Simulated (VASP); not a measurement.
# LaYSbAs: pressure against volume scale, fitted and tested on a withheld row

System: LaYSbAs, 1 La, 1 Sb, 1 Y and 1 As in the cell, space group R3m. It takes the structure of COD entry 1527913, LaAs (space group 225 there), with some of its atoms replaced by other elements, volume scaled by an estimate. From the study “LaYSbAs: structure and properties in VASP”.

Method: SCAN; plane waves and PAW (La, Sb, Y_sv, As); invented cell (VASP 6.6.1). Settings shared by all rows: PAW release PBE 64, 6×6×6 k-mesh, ENCUT 400 eV, ISMEAR -1, SIGMA 0.05 eV. Spin-orbit coupling is left out, and with elements this heavy it would split and shift bands near the Fermi level. The k-sampling is coarse for a metal, so the Fermi level, pressures and the shape of the cell carry errors. All values are for a static lattice at zero temperature.

The table, with one value held back:

```csv
volume scale,pressure (GPa)
0.94,4.494
0.96,2.843
0.98,1.340
1,-0.027
1.02,-1.272
1.04,?
1.06,-3.436
```

Q: Fit the rows given and predict the pressure at volume scale = 1.04.

**Law.** The bulk modulus is B = −dP/d ln V, and it changes with volume, so the pressure is fitted as a parabola in u = ln(V/1). In symbols, P = c0 + c1 u + c2 u², with pressure in GPa.

**Fit.** Least squares on 6 rows gives c0 = -0.028549, c1 = -65.5088 and c2 = 121.42.

```csv
volume scale,u,computed,fit,computed − fit
0.94,-0.061875,4.494,4.4897,0.0043
0.96,-0.040822,2.843,2.8480,-0.0050
0.98,-0.020203,1.340,1.3445,-0.0045
1,0,-0.027,-0.0285,0.0015
1.02,0.019803,-1.272,-1.2782,0.0062
1.06,0.058269,-3.436,-3.4334,-0.0026
```

At V = 1, where u = 0, the slope gives B = −dP/d ln V = 65.5 GPa. The fit crosses zero pressure at u = -4.4e-4, V = 0.9996.

Shape and fractional positions are held, so this modulus can lie above that of a cell free to relax.

**Prediction.** At volume scale = 1.04, u = 0.039221, so the law predicts -2.4111 GPa. The computed value is -2.405 GPa, 0.0061 above the prediction (0.3 % of it). The row lies between fitted rows, so this is an interpolation. The miss is 1.4 times the rms residual of the fit, 0.0043.

Wall times in the study that this comes from, which may hold more runs than are used here (VASP, SCF, SCAN, LaYSbAs, 4 atoms, k-mesh 6×6×6, cutoff 400 eV): 7 runs, 2.7 to 4 min each, on 2 MPI ranks of Intel Xeon 6975P-C (Granite Rapids), shared host.

[Lines on the potential files, build, host, timing and source positions are cut from VASP's logs without a mark.]

[Logs are printed without paths, hosts, clocks, repeated set-up lines and the standing remarks that a program may print on its own settings, such as how far it seeks lower states.]

[Hosts, paths, dates, database ids (printed as entryN), source tags and the programs' standing remarks are cut or masked in the printed files.]

[A measured line is paired with the nearest computed mode of its activity, which favours agreement.]

[In band tables of VASP the shares of atoms and orbitals are scaled to a sum of 1 inside the atoms' spheres.]
